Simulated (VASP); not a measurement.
# MgAu (Pm-3m) in VASP: notebook

Runs on MgAu. Level: PBEsol. Tasks: single point, relaxation of cell and atoms.

Everything below comes from runs of VASP 6.6.1. Logs are shortened: lines on timing, memory, paths and dates and some standing lists are left out, and cuts for length are marked.

**1. The cell of the first run**

It takes space group Pm-3m (No. 221, cubic). The conventional cell has a = 3.258 Å, b = 3.258 Å, c = 3.258 Å, α = 90.00°, β = 90.00°, γ = 90.00°. Within 3.7 Å of Mg (site symmetry m-3m) lie 8 Au at 2.82 Å and 6 Mg at 3.26 Å. Within 3.7 Å of Au (site symmetry m-3m) lie 8 Mg at 2.82 Å and 6 Au at 3.26 Å.

**2. Single point, PBEsol**

File INCAR:

```
ALGO = Normal ; EDIFF = 1E-6
ENCUT = 520 ; GGA = PS
ISIF = 2 ; ISMEAR = -1
LASPH = True ; LCHARG = False
LREAL = False ; LWAVE = False
NBANDS = 14 ; NELM = 100
PREC = Accurate ; SIGMA = 0.1
```

File KPOINTS:

```
k-points
0
Gamma
  13 13 13
```

File POSCAR:

```
MgAu
1.0
    3.2579587645      0.0000000000      0.0000000000
    0.0000000000      3.2579587645      0.0000000000
    0.0000000000      0.0000000000      3.2579587645
Mg Au
1 1
Direct
    0.5000000000      0.5000000000      0.5000000000
    0.0000000000      0.0000000000      0.0000000000
```

Potentials or basis: VASP PAW PBE potentials, release 64 (Mg, Au).

Run with:

```console
$ cat potpaw_PBE.64/Mg/POTCAR potpaw_PBE.64/Au/POTCAR > POTCAR
$ mpirun -np 1 vasp_std > vasp.out
```

OUTCAR:

```text
EDIFF = 1E-6
   ENCUT = 520
   GGA = PS
   ISIF = 2
   ISMEAR = -1
   LASPH = True
   LREAL = False
   NELM = 100
   PREC = Accurate

 ion  position               nearest neighbor table
   1  0.500  0.500  0.500-   2 2.82   2 2.82   2 2.82   2 2.82   2 2.82   2 2.82   2 2.82   2 2.82

   2  0.000  0.000  0.000-   1 2.82   1 2.82   1 2.82   1 2.82   1 2.82   1 2.82   1 2.82   1 2.82

  LATTYP: Found a simple cubic cell.
 ALAT       =     3.2579587645

  Lattice vectors:

 A1 = (   3.2579587645,   0.0000000000,   0.0000000000)
 A2 = (   0.0000000000,   3.2579587645,   0.0000000000)
 A3 = (   0.0000000000,   0.0000000000,   3.2579587645)

Analysis of symmetry for initial positions (statically):
=====================================================================
 Subroutine PRICEL returns:
 Original cell was already a primitive cell.

 Routine SETGRP: Setting up the symmetry group for a
 simple cubic supercell.

 Subroutine GETGRP returns: Found 48 space group operations
 (whereof 48 operations were pure point group operations)
 out of a pool of 48 trial point group operations.

The static configuration has the point symmetry O_h .

Analysis of symmetry for dynamics (positions and initial velocities):
=====================================================================
 Subroutine PRICEL returns:
 Original cell was already a primitive cell.

 Routine SETGRP: Setting up the symmetry group for a
 simple cubic supercell.

 Subroutine GETGRP returns: Found 48 space group operations
 (whereof 48 operations were pure point group operations)
 out of a pool of 48 trial point group operations.

The dynamic configuration has the point symmetry O_h .

 Subroutine INISYM returns: Found 48 space group operations
 (whereof 48 operations are pure point group operations),
 and found     1 'primitive' translations

----------------------------------------------------------------------------------------

                                     Primitive cell

  volume of cell :      34.5809

  direct lattice vectors                    reciprocal lattice vectors
     3.257958765  0.000000000  0.000000000     0.306940656  0.000000000  0.000000000
     0.000000000  3.257958765  0.000000000     0.000000000  0.306940656  0.000000000
     0.000000000  0.000000000  3.257958765     0.000000000  0.000000000  0.306940656

  length of vectors
     3.257958765  3.257958765  3.257958765     0.306940656  0.306940656  0.306940656

  position of ions in fractional coordinates (direct lattice)
     0.500000000  0.500000000  0.500000000
     0.000000000  0.000000000  0.000000000

  ion indices of the primitive-cell ions
   primitive index   ion index
                 1           1
                 2           2

----------------------------------------------------------------------------------------

 KPOINTS: k-points

Automatic generation of k-mesh.
 Grid dimensions read from file:
 generate k-points for:   13   13   13

 Generating k-lattice:

  Cartesian coordinates                     Fractional coordinates (reciprocal lattice)
     0.023610820  0.000000000  0.000000000     0.076923077  0.000000000  0.000000000
     0.000000000  0.023610820  0.000000000     0.000000000  0.076923077  0.000000000
     0.000000000  0.000000000  0.023610820     0.000000000  0.000000000  0.076923077

  Length of vectors
     0.023610820  0.023610820  0.023610820

  Shift w.r.t. Gamma in fractional coordinates (k-lattice)
     0.000000000  0.000000000  0.000000000

 Subroutine IBZKPT returns following result:
 ===========================================

 Found     84 irreducible k-points:

 Following reciprocal coordinates:
            Coordinates               Weight
  0.000000  0.000000  0.000000      1.000000
  0.076923  0.000000  0.000000      6.000000
  0.153846  0.000000  0.000000      6.000000
  0.230769  0.000000  0.000000      6.000000
  0.307692  0.000000  0.000000      6.000000
  0.384615  0.000000  0.000000      6.000000
[... 16 lines left out ...]
  0.307692  0.307692  0.000000     12.000000
  0.384615  0.307692  0.000000     24.000000
 [... further k-points ...]
   k-points           NKPTS =     84   k-points in BZ     NKDIM =     84   number of bands    NBANDS=     14
   number of dos      NEDOS =    301   number of ions     NIONS =      2
   total plane-waves  NPLWV =  13824
   dimension x,y,z NGX =    24 NGY =   24 NGZ =   24
   dimension x,y,z NGXF=    48 NGYF=   48 NGZF=   48
   ions per type =               1   1
   NGX,Y,Z   is equivalent  to a cutoff of  12.25, 12.25, 12.25 a.u.
   NGXF,Y,Z  is equivalent  to a cutoff of  24.49, 24.49, 24.49 a.u.
 SYSTEM =  unknown system
   PREC   = accura    normal or accurate (medium, high low for compatibility)
   ISTART =      0    job   : 0-new  1-cont  2-samecut
   ICHARG =      2    charge: 1-file 2-atom 10-const
   ISPIN  =      1    spin polarized calculation?
   LNONCOLLINEAR =      F non collinear calculations
   LSORBIT =      F    spin-orbit coupling
   LASPH  =      T    aspherical Exc in radial PAW
   ENCUT  =  520.0 eV  38.22 Ry    6.18 a.u.   6.06  6.06  6.06*2*pi/ulx,y,z
   NELM   =    100;   NELMIN=  2; NELMDL= -5     # of ELM steps
   EDIFF  = 0.1E-05   stopping-criterion for ELM
   LREAL  =      F    real-space projection
   EDIFFG = 0.1E-04   stopping-criterion for IOM
   NSW    =      0    number of steps for IOM
   IBRION =     -1    ionic relax: 0-MD 1-quasi-New 2-CG
   NFREE  =      0    steps in history (QN), initial steepest desc. (CG)
   ISIF   =      2    stress and relaxation
   ISYM   =      2    0-nonsym 1-usesym 2-fastsym
   POTIM  = 0.5000    time-step for ionic-motion
   TEBEG  =    0.0;   TEEND  =   0.0 temperature during run
   PSTRESS=    0.0 pullay stress
   NELECT =      13.0000    total number of electrons
   NUPDOWN=      -1.0000    fix difference up-down
   EMIN   =  10.00;   EMAX   =-10.00  energy-range for DOS
   EFERMI =   0.00;   METHOD = LEGACY
   ISMEAR =    -1;   SIGMA  =   0.10  broadening in eV -4-tet -1-fermi 0-gaus
   EFERMI_NEDOS =   21; number of points for ismear=-14 and -15
   IALGO  =     38    algorithm
   IMIX   =      4    mixing-type and parameters
     AMIX     =   0.40;   BMIX     =  1.00
     AMIX_MAG =   1.60;   BMIX_MAG =  1.00
  volume/ion in A,a.u.               =      17.29       116.68
  Fermi-wavevector in a.u.,A,eV,Ry     =   1.181527  2.232763 18.993820  1.396006
  Thomas-Fermi vector in A             =   2.317799
   LORBIT       =      0    0 simple, 1 ext, 2 COOP (PROOUT), +10 PAW based schemes
   GGA     = PS    functional components
   LHFCALC =     F    Hartree Fock is set to
   AEXX    =    0.0000 exact exchange contribution
   IVDW    =     0    specifies the selected vdW correction
   LEPSILON=     F    determine dielectric tensor
   LRPA    =     F    only Hartree local field effects (RPA)
 non-spin polarized calculation
  energy-cutoff  :      520.00
  volume of cell :       34.58
 maximum number of plane-waves:       947
   NGX = 13   NGY = 13   NGZ = 13

 number of electron      12.9999996 magnetization

 Free energy of the ion-electron system (eV)
  ---------------------------------------------------
  ext. energy  EPLUGINS =         0.00000000
  ---------------------------------------------------
  free energy    TOTEN  =        -6.86464100 eV

  energy without entropy =       -6.84393603  energy(sigma->0) =       -6.85428852

 E-fermi :   6.7244     XC(G=0): -11.1270

 val. band max:        6.6827367675   @ k =   0.4615   0.4615   0.0000
 cond. band min:       6.7532190007   @ k =   0.3077   0.0769   0.0000
 fundamental gap:      0.0704822332
 Fermi energy:         6.7243593608

 k-point     1 :       0.0000    0.0000    0.0000
  band No.  band energies     occupation
      1      -2.4136      2.00000
      2       0.9347      2.00000
      3       0.9347      2.00000
      4       2.7126      2.00000
      5       2.7126      2.00000
      6       2.7126      2.00000
      7      12.1654      0.00000
      8      12.1654      0.00000
      9      12.1654      0.00000
     10      15.6776      0.00000
     11      15.6776      0.00000
     12      16.9855      0.00000
     13      24.2211      0.00000
     14      24.2211      0.00000

 k-point     2 :       0.0769    0.0000    0.0000
  band No.  band energies     occupation
      1      -2.3184      2.00000
      2       0.9503      2.00000
      3       0.9799      2.00000
      4       2.6673      2.00000
      5       2.6673      2.00000
      6       2.7177      2.00000
      7      11.3348      0.00000
      8      12.2958      0.00000
      9      12.2958      0.00000
     10      15.5913      0.00000
     11      16.1069      0.00000
     12      17.5533      0.00000
     13      23.8358      0.00000
     14      23.8390      0.00000

 k-point     3 :       0.1538    0.0000    0.0000
  band No.  band energies     occupation
      1      -2.0402      2.00000
      2       0.9942      2.00000
      3       1.1120      2.00000
      4       2.5455      2.00000
      5       2.5455      2.00000
      6       2.7318      2.00000
      7       9.7866      0.00000
      8      12.6690      0.00000
      9      12.6690      0.00000
     10      15.3543      0.00000
     11      16.4642      0.00000
     12      19.2381      0.00000
     13      22.8282      0.00000
     14      22.8282      0.00000
[... 324 lines left out ...]
 k-point    23 :       0.3077    0.3077    0.0000
  band No.  band energies     occupation
      1       0.0843      2.00000
      2       1.1002      2.00000
      3       2.1412      2.00000
      4       2.2440      2.00000
      5       2.2741      2.00000
      6       2.3068      2.00000
      7       7.5092      0.00078
      8       8.6521      0.00000
      9      13.6824      0.00000
     10      15.9098      0.00000
     11      17.6630      0.00000
     12      20.0961      0.00000
     13      20.3206      0.00000
     14      22.1468      0.00000

 k-point    24 :       0.3846    0.3077    0.0000
  band No.  band energies     occupation
      1       0.4219      2.00000
      2       0.9632      2.00000
      3       2.1625      2.00000
      4       2.2193      2.00000
      5       2.3124      2.00000
      6       2.9084      2.00000
      7       6.3764      1.94022
      8       8.9105      0.00000
      9      12.7852      0.00000
     10      16.7696      0.00000
     11      17.6781      0.00000
     12      19.4175      0.00000
     13      19.9289      0.00000
     14      22.2317      0.00000

 [... further k-points ...]
[... 5 lines left out ...]
  --------------------------------------------------------------------------------------
  -------------------------------------------------------------------------------------
  Total       -0.0519107     -0.0519107     -0.0519107     -0.0000000     -0.0000000      0.0000000
  in kB       -2.4050848     -2.4050848     -2.4050848     -0.0000000     -0.0000000      0.0000000
  external PRESSURE =      -2.4050848 kB  Pullay stress =       0.0000000 kB

 VOLUME and BASIS-vectors are now :
 -----------------------------------------------------------------------------
  energy-cutoff  :      520.00
  volume of cell :       34.58
      direct lattice vectors                 reciprocal lattice vectors
     3.257958765  0.000000000  0.000000000     0.306940656  0.000000000  0.000000000
     0.000000000  3.257958765  0.000000000     0.000000000  0.306940656  0.000000000
     0.000000000  0.000000000  3.257958765     0.000000000  0.000000000  0.306940656

 POSITION                                       TOTAL-FORCE (eV/Angst)
 -----------------------------------------------------------------------------------
      1.62898      1.62898      1.62898         0.000000      0.000000      0.000000
      0.00000      0.00000      0.00000         0.000000      0.000000      0.000000
 -----------------------------------------------------------------------------------
    total drift:                               -0.000000      0.000000      0.000000

  FREE ENERGIE OF THE ION-ELECTRON SYSTEM (eV)
  ---------------------------------------------------
  free  energy   TOTEN  =        -6.8646410039 eV

  energy  without entropy=       -6.8439360309  energy(sigma->0) =       -6.85428852
```

Wall time 10 s (1 thread of Intel Xeon Platinum 8488C (Sapphire Rapids), shared host); peak memory 0.17 GiB.

What came out:

```yaml
Free_energy: -6.8646 eV
Pressure: -0.2 GPa
Band_gap_on_the_k_mesh: zero (an odd number of electrons rules out a gap without spin polarisation)
```

Levels at points of the mesh, in eV from the Fermi level:
```
           k point  band 2  band 3  band 4  band 5  band 6  band 7  band 8  band 9  band 10  band 11
(0.00, 0.00, 0.00)   -5.79   -5.79   -4.01   -4.01   -4.01    5.44    5.44    5.44     8.95     8.95
```

Caveat: the PAW data sets were made with another functional, which shifts forces and pressure a little; spin-orbit coupling is left out, which moves the levels of the heavy elements.

**3. Relaxation of cell and atoms, PBEsol**

File INCAR:

```
PREC = Accurate ; ENCUT = 600
EDIFF = 1E-7 ; ISMEAR = -1
SIGMA = 0.1 ; LREAL = F
LASPH = T ; NELM = 100
ALGO = Normal ; ISIF = 3
LWAVE = F ; LCHARG = F
GGA = PS ; IBRION = 2
NSW = 60 ; EDIFFG = -0.01
```

File KPOINTS:

```
Automatic mesh
0
Gamma
  13 13 13
```

File POSCAR:

```
MgAu
1.0
    3.2590000000      0.0000000000      0.0000000000
    0.0000000000      3.2590000000      0.0000000000
    0.0000000000      0.0000000000      3.2590000000
Mg Au
1 1
Direct
    0.5000000000      0.5000000000      0.5000000000
    0.0000000000      0.0000000000      0.0000000000
```

Potentials or basis: VASP PAW PBE potentials, release 64 (Mg, Au).

Run with:

```console
$ cat potpaw_PBE.64/Mg/POTCAR potpaw_PBE.64/Au/POTCAR > POTCAR
$ mpirun -np 1 vasp_std > vasp.out
```

Wall time 36 s (1 thread of Intel Xeon Platinum 8488C (Sapphire Rapids), shared host); peak memory 0.2 GiB.

Results (log left out):

* Free energy: -6.8647 eV
* Relaxed volume: 17.25 Å³/atom
* Relaxed cell: a = 3.256 Å, b = 3.256 Å, c = 3.256 Å, α = 90.00°, β = 90.00°, γ = 90.00°
* Space group after relaxing (to 0.1 Å): Pm-3m (No. 221)
* Energy gained by relaxing: 0.0 meV/atom
* Ionic steps: 3
* Pressure after relaxing: 0.0 GPa
* Band gap on the k mesh: zero (an odd number of electrons rules out a gap without spin polarisation)

Final structure:
```
Mg Au
1.0
     3.25566    0.00000    0.00000
     0.00000    3.25566    0.00000
     0.00000    0.00000    3.25566
Mg Au
1 1
Cartesian
  1.6278 1.6278 1.6278
  0.0000 0.0000 0.0000
```

Levels at points of the mesh, in eV from the Fermi level:
| k point | band 4 | band 5 | band 6 | band 7 | band 8 | band 9 |
| --- | --- | --- | --- | --- | --- | --- |
| (0.00, 0.00, 0.00) | -4.02 | -4.02 | -4.02 | 5.45 | 5.45 | 5.45 |

Caveat: the PAW data sets were made with another functional, which shifts forces and pressure a little; spin-orbit coupling is left out, which moves the levels of the heavy elements.

The gap in the log of VASP goes by the Fermi energy; the results here count the filled bands.